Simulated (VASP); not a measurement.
The system is TePdSe.

```
Te Pd Se
1.0
     3.92744    0.00000    0.00000
    -1.96372    3.40126    0.00000
     0.00000    0.00000    5.02889
Te Pd Se
1 1 1
Direct
  0.00000 0.00000 0.73055
  0.33333 0.66667 0.00891
  0.66667 0.33333 0.26054
```

The cell comes from a database or a generator and needn't be the stable form of this composition.

| Property | Result |
| --- | --- |
| Program | VASP 6.6.1 |
| Task | single point |
| Functional | PBEsol |
| Potentials or basis | VASP PAW PBE potentials, release 64 (Te, Pd, Se) |
| Cutoff | 520 eV |
| k mesh | 8 × 8 × 5 |
| Occupations | fermi-dirac, width 0.05 eV |
| Spin | no spin polarisation |

On this cell: pressure -3.0 GPa; largest force 0.110 eV/Å; band gap on the k mesh none (metal or under the smearing width).

The same run follows on a disturbed copy (atoms moved at random, drawn with an rms of 0.05 Å):

```
Te Pd Se
1.0
     3.92744    0.00000    0.00000
    -1.96372    3.40126    0.00000
     0.00000    0.00000    5.02889
Te Pd Se
1 1 1
Cartesian
  -0.0545 0.0007 3.6458
  -0.0244 2.2733 -0.0159
  1.9698 1.1749 1.2755
```

Q: What changes?

A: The energy (extrapolated to zero smearing) moves by +4.0 meV/atom; pressure -2.7 GPa; largest force 0.382 eV/Å; band gap on the k mesh none (metal or under the smearing width).

Forces on the atoms (eV/Å):
```
Te   0.132  0.006 -0.180
Pd  -0.046  0.101  0.365
Se  -0.086 -0.107 -0.185
```

Stress tensor (GPa, compression positive):
```
-2.25  0.50 -0.75
 0.50 -2.72 -0.38
-0.75 -0.38 -3.01
```

Caveats: the PAW data sets were made with another functional, which shifts forces and pressure a little.

Of two timed runs behind this (PBEsol single point; inputs of 3 atoms), the shorter needed 50 s of wall time and the longer 2.9 min, on one MPI rank of Intel Xeon Platinum 8259CL (Skylake/Cascade Lake). Launch command: `mpirun -np 1 vasp_std > vasp.out`. The hosts were shared with other jobs, which can slow a run.
